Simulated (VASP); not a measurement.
Crystal: LiPd3.

```
Li Pd
1.0
     3.85000    0.00000    0.00000
     0.00000    3.85000    0.00000
     0.00000    0.00000    3.85000
Li Pd
1 3
Direct
  0.00000 0.00000 0.00000
  0.00000 0.50000 0.50000
  0.50000 0.00000 0.50000
  0.50000 0.50000 0.00000
```

The cell comes from a database or a generator and needn't be the stable form of this composition.

| Property | Result |
| --- | --- |
| Program | VASP 6.6.1 |
| Task | relaxation of cell and atoms |
| Functional | PBEsol |
| Potentials or basis | VASP PAW PBE potentials, release 64 (Li_sv, Pd) |
| Cutoff | 600 eV |
| k mesh | 6 × 6 × 6 |
| Occupations | fermi-dirac, width 0.05 eV |
| Spin | no spin polarisation |

At the start: pressure -3.7 GPa; volume 14.27 Å³/atom.

Question: How do energy, volume and symmetry change on relaxing?

Answer: Over 3 steps the energy falls by 4.5 meV/atom and the volume is 13.88 Å³/atom (-2.7 %); space group Pm-3m (No. 221, to 0.05 Å).

The path:
| step | energy change (eV) | largest force (eV/Å) | pressure (GPa) | volume (Å³) |
| --- | --- | --- | --- | --- |
| 1 | 0.0000 | 0.0000 | -3.69 | 57.07 |
| 2 | -0.0071 | 0.0000 | 3.19 | 54.40 |
| 3 | -0.0181 | 0.0000 | 0.00 | 55.54 |

Final structure:
```cif
data_structure
_symmetry_space_group_name_H-M 'P 1'
_symmetry_Int_Tables_number 1
_cell_length_a 3.8153
_cell_length_b 3.8153
_cell_length_c 3.8153
_cell_angle_alpha 90.000
_cell_angle_beta 90.000
_cell_angle_gamma 90.000
_cell_volume 55.54
loop_
_atom_site_label
_atom_site_type_symbol
_atom_site_fract_x
_atom_site_fract_y
_atom_site_fract_z
_atom_site_occupancy
Li1 Li 0.00000 0.00000 0.00000 1
Pd1 Pd 0.00000 0.50000 0.50000 1
Pd2 Pd 0.50000 0.00000 0.50000 1
Pd3 Pd 0.50000 0.50000 0.00000 1
```

Caveat: the cutoff is under 1.25 times the usual one of these potentials, so pressure, stress and relaxed cells hold a basis-set (Pulay) error; the PAW data sets were made with another functional, which shifts forces and pressure a little.

The PBEsol cell relaxation behind this (4 atoms in its input) took 34 s of wall time on one MPI rank of Intel Xeon Platinum 8559C (Emerald Rapids). Command: `mpirun -np 1 vasp_std > vasp.out`. The host was shared with other jobs, which can slow a run.
